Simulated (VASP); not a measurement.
# SrFeO3 (Pm-3m) in VASP: notebook, part 3 of 3

VASP 6.6.1.

## Step 6: Single point, PBEsol, collinear spin, ferromagnetic start

This run uses another cell than the first one, of 12.01 Å³/atom.

File INCAR:

```
SYSTEM = SrFeO3
PREC = Accurate
ENCUT = 520
EDIFF = 1E-6
ISMEAR = -1
SIGMA = 0.1
LREAL = .FALSE.
LASPH = .TRUE.
NELM = 150
ALGO = Normal
ISIF = 2
LWAVE = .FALSE.
LCHARG = .FALSE.
ISPIN = 2
MAGMOM = 0 2.4 0 0 0
LORBIT = 11
LMAXMIX = 4
GGA = PS
NBANDS = 30
```

File KPOINTS:

```
Automatic mesh
0
G
  6 6 6
  0 0 0
```

File POSCAR:

```
SrFeO3
1.0
    3.9161456700      0.0000000000      0.0000000000
    0.0000000000      3.9161456700      0.0000000000
    0.0000000000      0.0000000000      3.9161456700
Sr Fe O
1 1 3
Direct
    0.0000000000      0.0000000000      0.0000000000
    0.5000000000      0.5000000000      0.5000000000
    0.0000000000      0.5000000000      0.5000000000
    0.5000000000      0.0000000000      0.5000000000
    0.5000000000      0.5000000000      0.0000000000
```

Potentials or basis: VASP PAW PBE potentials, release 64 (Sr_sv, Fe, O).

Started as:

```
$ cat potpaw_PBE.64/Sr_sv/POTCAR potpaw_PBE.64/Fe/POTCAR potpaw_PBE.64/O/POTCAR > POTCAR
$ mpirun -np 1 vasp_std > vasp.out
```

OUTCAR:

```text
SYSTEM = SrFeO3
   PREC = Accurate
   ENCUT = 520
   EDIFF = 1E-6
   ISMEAR = -1
   LREAL = .FALSE.
   LASPH = .TRUE.
   NELM = 150
   ISIF = 2
   ISPIN = 2
   LORBIT = 11
   GGA = PS

 ion  position               nearest neighbor table
   1  0.000  0.000  0.000-   3 2.77   4 2.77   5 2.77   3 2.77   4 2.77   3 2.77   5 2.77   3 2.77
                             4 2.77   5 2.77   4 2.77   5 2.77   2 3.39   2 3.39   2 3.39   2 3.39
   2  0.500  0.500  0.500-   3 1.96   4 1.96   5 1.96   5 1.96   4 1.96   3 1.96   1 3.39   1 3.39
                             1 3.39   1 3.39   1 3.39   1 3.39   1 3.39   1 3.39
   3  0.000  0.500  0.500-   2 1.96   2 1.96   1 2.77   1 2.77   1 2.77   1 2.77
   4  0.500  0.000  0.500-   2 1.96   2 1.96   1 2.77   1 2.77   1 2.77   1 2.77
   5  0.500  0.500  0.000-   2 1.96   2 1.96   1 2.77   1 2.77   1 2.77   1 2.77

  LATTYP: Found a simple cubic cell.
 ALAT       =     3.9161456700

  Lattice vectors:

 A1 = (   3.9161456700,   0.0000000000,   0.0000000000)
 A2 = (   0.0000000000,   3.9161456700,   0.0000000000)
 A3 = (   0.0000000000,   0.0000000000,   3.9161456700)

Analysis of symmetry for initial positions (statically):
=====================================================================
 Subroutine PRICEL returns:
 Original cell was already a primitive cell.

 Routine SETGRP: Setting up the symmetry group for a
 simple cubic supercell.

 Subroutine GETGRP returns: Found 48 space group operations
 (whereof 48 operations were pure point group operations)
 out of a pool of 48 trial point group operations.

The static configuration has the point symmetry O_h .

Analysis of symmetry for dynamics (positions and initial velocities):
=====================================================================
 Subroutine PRICEL returns:
 Original cell was already a primitive cell.

 Routine SETGRP: Setting up the symmetry group for a
 simple cubic supercell.

 Subroutine GETGRP returns: Found 48 space group operations
 (whereof 48 operations were pure point group operations)
 out of a pool of 48 trial point group operations.

The dynamic configuration has the point symmetry O_h .

Analysis of structural, dynamic, and magnetic symmetry:
=====================================================================
 Subroutine PRICEL returns:
 Original cell was already a primitive cell.

 Routine SETGRP: Setting up the symmetry group for a
 simple cubic supercell.

 Subroutine GETGRP returns: Found 48 space group operations
 (whereof 48 operations were pure point group operations)
 out of a pool of 48 trial point group operations.

The overall configuration has the point symmetry O_h .

 Subroutine INISYM returns: Found 48 space group operations
 (whereof 48 operations are pure point group operations),
 and found     1 'primitive' translations

----------------------------------------------------------------------------------------

                                     Primitive cell

  volume of cell :      60.0588

  direct lattice vectors                    reciprocal lattice vectors
     3.916145670  0.000000000  0.000000000     0.255353116  0.000000000  0.000000000
     0.000000000  3.916145670  0.000000000     0.000000000  0.255353116  0.000000000
     0.000000000  0.000000000  3.916145670     0.000000000  0.000000000  0.255353116

  length of vectors
[... 85 lines left out ...]
   EDIFFG = 0.1E-04   stopping-criterion for IOM
   NSW    =      0    number of steps for IOM
   IBRION =     -1    ionic relax: 0-MD 1-quasi-New 2-CG
   NFREE  =      0    steps in history (QN), initial steepest desc. (CG)
   ISIF   =      2    stress and relaxation
   ISYM   =      2    0-nonsym 1-usesym 2-fastsym
   POTIM  = 0.5000    time-step for ionic-motion
   TEBEG  =    0.0;   TEEND  =   0.0 temperature during run
   PSTRESS=    0.0 pullay stress
   NELECT =      36.0000    total number of electrons
   NUPDOWN=      -1.0000    fix difference up-down
   EMIN   =  10.00;   EMAX   =-10.00  energy-range for DOS
   EFERMI =   0.00;   METHOD = LEGACY
   ISMEAR =    -1;   SIGMA  =   0.10  broadening in eV -4-tet -1-fermi 0-gaus
   EFERMI_NEDOS =   21; number of points for ismear=-14 and -15
   IALGO  =     38    algorithm
   IMIX   =      4    mixing-type and parameters
     AMIX     =   0.40;   BMIX     =  1.00
     AMIX_MAG =   1.60;   BMIX_MAG =  1.00
  volume/ion in A,a.u.               =      12.01        81.06
  Fermi-wavevector in a.u.,A,eV,Ry     =   1.380332  2.608449 25.923396  1.905316
  Thomas-Fermi vector in A             =   2.505219
   LORBIT       =     11    0 simple, 1 ext, 2 COOP (PROOUT), +10 PAW based schemes
   GGA     = PS    functional components
   LHFCALC =     F    Hartree Fock is set to
   AEXX    =    0.0000 exact exchange contribution
   IVDW    =     0    specifies the selected vdW correction
   LEPSILON=     F    determine dielectric tensor
   LRPA    =     F    only Hartree local field effects (RPA)
 spin polarized calculation
  energy-cutoff  :      520.00
  volume of cell :       60.06
 maximum number of plane-waves:      1647
 NGX is ok and might be reduce to    30
   NGX = 15   NGY = 15   NGZ = 15

 number of electron      36.0000001 magnetization       3.6404822

 Free energy of the ion-electron system (eV)
  ---------------------------------------------------
  ext. energy  EPLUGINS =         0.00000000
  ---------------------------------------------------
  free energy    TOTEN  =       -36.47631832 eV

  energy without entropy =      -36.41714239  energy(sigma->0) =      -36.44673036

 E-fermi :   3.0157     XC(G=0): -11.3745

 val. band max:        2.9511113816   @ k =   0.3333   0.0000   0.0000
 cond. band min:       3.0651784908   @ k =   0.5000   0.5000   0.1667
 fundamental gap:      0.1140671092
 Fermi energy:         3.0157171918

 spin component 1

 k-point     1 :       0.0000    0.0000    0.0000
  band No.  band energies     occupation
      1     -29.9272      1.00000
      2     -15.2866      1.00000
      3     -13.8960      1.00000
      4     -13.8960      1.00000
      5     -11.9411      1.00000
      6     -11.9411      1.00000
[... 649 lines left out ...]
     29      16.6056      0.00000
     30      16.6056      0.00000
 Fermi energy:         3.0157171918

 spin component 2

 k-point     1 :       0.0000    0.0000    0.0000
  band No.  band energies     occupation
      1     -29.9194      1.00000
      2     -14.9823      1.00000
      3     -13.5446      1.00000
      4     -13.5446      1.00000
      5     -11.9296      1.00000
      6     -11.9296      1.00000
[... 649 lines left out ...]
     29      16.8522      0.00000
     30      16.8522      0.00000

------------------------ aborting loop because EDIFF is reached ----------------------------------------

  FORCE on cell =-STRESS in cart. coord.  units (eV):
  Direction    XX          YY          ZZ          XY          YZ          ZX
  --------------------------------------------------------------------------------------
  -------------------------------------------------------------------------------------
  Total       -4.8003391     -4.8003391     -4.8003391     -0.0000000     -0.0000000      0.0000000
  in kB     -128.0577846   -128.0577846   -128.0577846     -0.0000000     -0.0000000      0.0000000
  external PRESSURE =    -128.0577846 kB  Pullay stress =       0.0000000 kB

 VOLUME and BASIS-vectors are now :
 -----------------------------------------------------------------------------
  energy-cutoff  :      520.00
  volume of cell :       60.06
      direct lattice vectors                 reciprocal lattice vectors
     3.916145670  0.000000000  0.000000000     0.255353116  0.000000000  0.000000000
     0.000000000  3.916145670  0.000000000     0.000000000  0.255353116  0.000000000
     0.000000000  0.000000000  3.916145670     0.000000000  0.000000000  0.255353116

 POSITION                                       TOTAL-FORCE (eV/Angst)
 -----------------------------------------------------------------------------------
      0.00000      0.00000      0.00000         0.000000      0.000000      0.000000
      1.95807      1.95807      1.95807         0.000000      0.000000      0.000000
      0.00000      1.95807      1.95807         0.000000      0.000000      0.000000
      1.95807      0.00000      1.95807         0.000000      0.000000      0.000000
      1.95807      1.95807      0.00000         0.000000      0.000000      0.000000
 -----------------------------------------------------------------------------------
    total drift:                                0.000000      0.000000     -0.000000

  FREE ENERGIE OF THE ION-ELECTRON SYSTEM (eV)
  ---------------------------------------------------
  free  energy   TOTEN  =       -36.4763183184 eV

  energy  without entropy=      -36.4171423934  energy(sigma->0) =      -36.44673036

 total charge

# of ion       s       p       d       tot
------------------------------------------
    1        1.995   5.754   0.191   7.941
    2        0.401   0.621   5.963   6.985
    3        1.562   3.376   0.000   4.938
    4        1.562   3.376   0.000   4.938
    5        1.562   3.376   0.000   4.938
--------------------------------------------------
tot          7.082  16.505   6.154  29.741

 magnetization (x)

# of ion       s       p       d       tot
------------------------------------------
    1        0.001   0.004   0.004   0.009
    2        0.016   0.015   2.929   2.960
    3        0.011   0.151   0.000   0.161
    4        0.011   0.151   0.000   0.161
    5        0.011   0.151   0.000   0.161
--------------------------------------------------
tot          0.049   0.471   2.933   3.453
```

It took 3.2 min on 1 thread of Intel Xeon 8259CL, shared host; peak memory 0.22 GiB.

What came out:

```
Free energy                                           : -36.4763 eV
Pressure                                              : -12.8 GPa
Net moment                                            : 3.64 μB per cell
Site moments                                          : Sr +0.01; Fe +2.96; O +0.16 μB
Valence electrons inside the program's atomic spheres : Sr 7.94; Fe 6.99; O 4.94
```

Caveat: the cell stands under tension; the PAW data sets were made with another functional, which shifts forces and pressure a little; a cell with one magnetic atom can't hold antiferromagnetic order, which such compounds often take; semilocal functionals often make such compounds metallic where correlation or magnetic order opens a gap, which also shifts bond lengths.

## Step 7: Overview

```tsv
cell	gap on the mesh (eV)	pressure (GPa)	moment (μB)
a = 3.764 Å, 5 atoms	none	3.0	3.07
a = 3.803 Å, 5 atoms	none	-2.1	3.22
a = 3.842 Å, 5 atoms	none	-6.3	3.36
a = 3.879 Å, 5 atoms	none	-9.9	3.50
a = 3.916 Å, 5 atoms	none	-12.8	3.64
```

Alike in all rows: task single point; level PBEsol; potentials or basis VASP PAW PBE potentials, release 64 (Sr_sv, Fe, O); spin collinear, ferromagnetic start; k mesh 6 × 6 × 6; cutoff (eV) 520; smearing fermi-dirac 0.1 eV.

Caveats: the PAW data sets were made with another functional, which shifts forces and pressure a little; a cell with one magnetic atom can't hold antiferromagnetic order, which such compounds often take; semilocal functionals often make such compounds metallic where correlation or magnetic order opens a gap, which also shifts bond lengths; the cell stands under tension (at least some runs).

Absolute energies hang on the potentials; compare differences alone.

The gap in the log of VASP goes by the Fermi energy; the results here count the filled bands.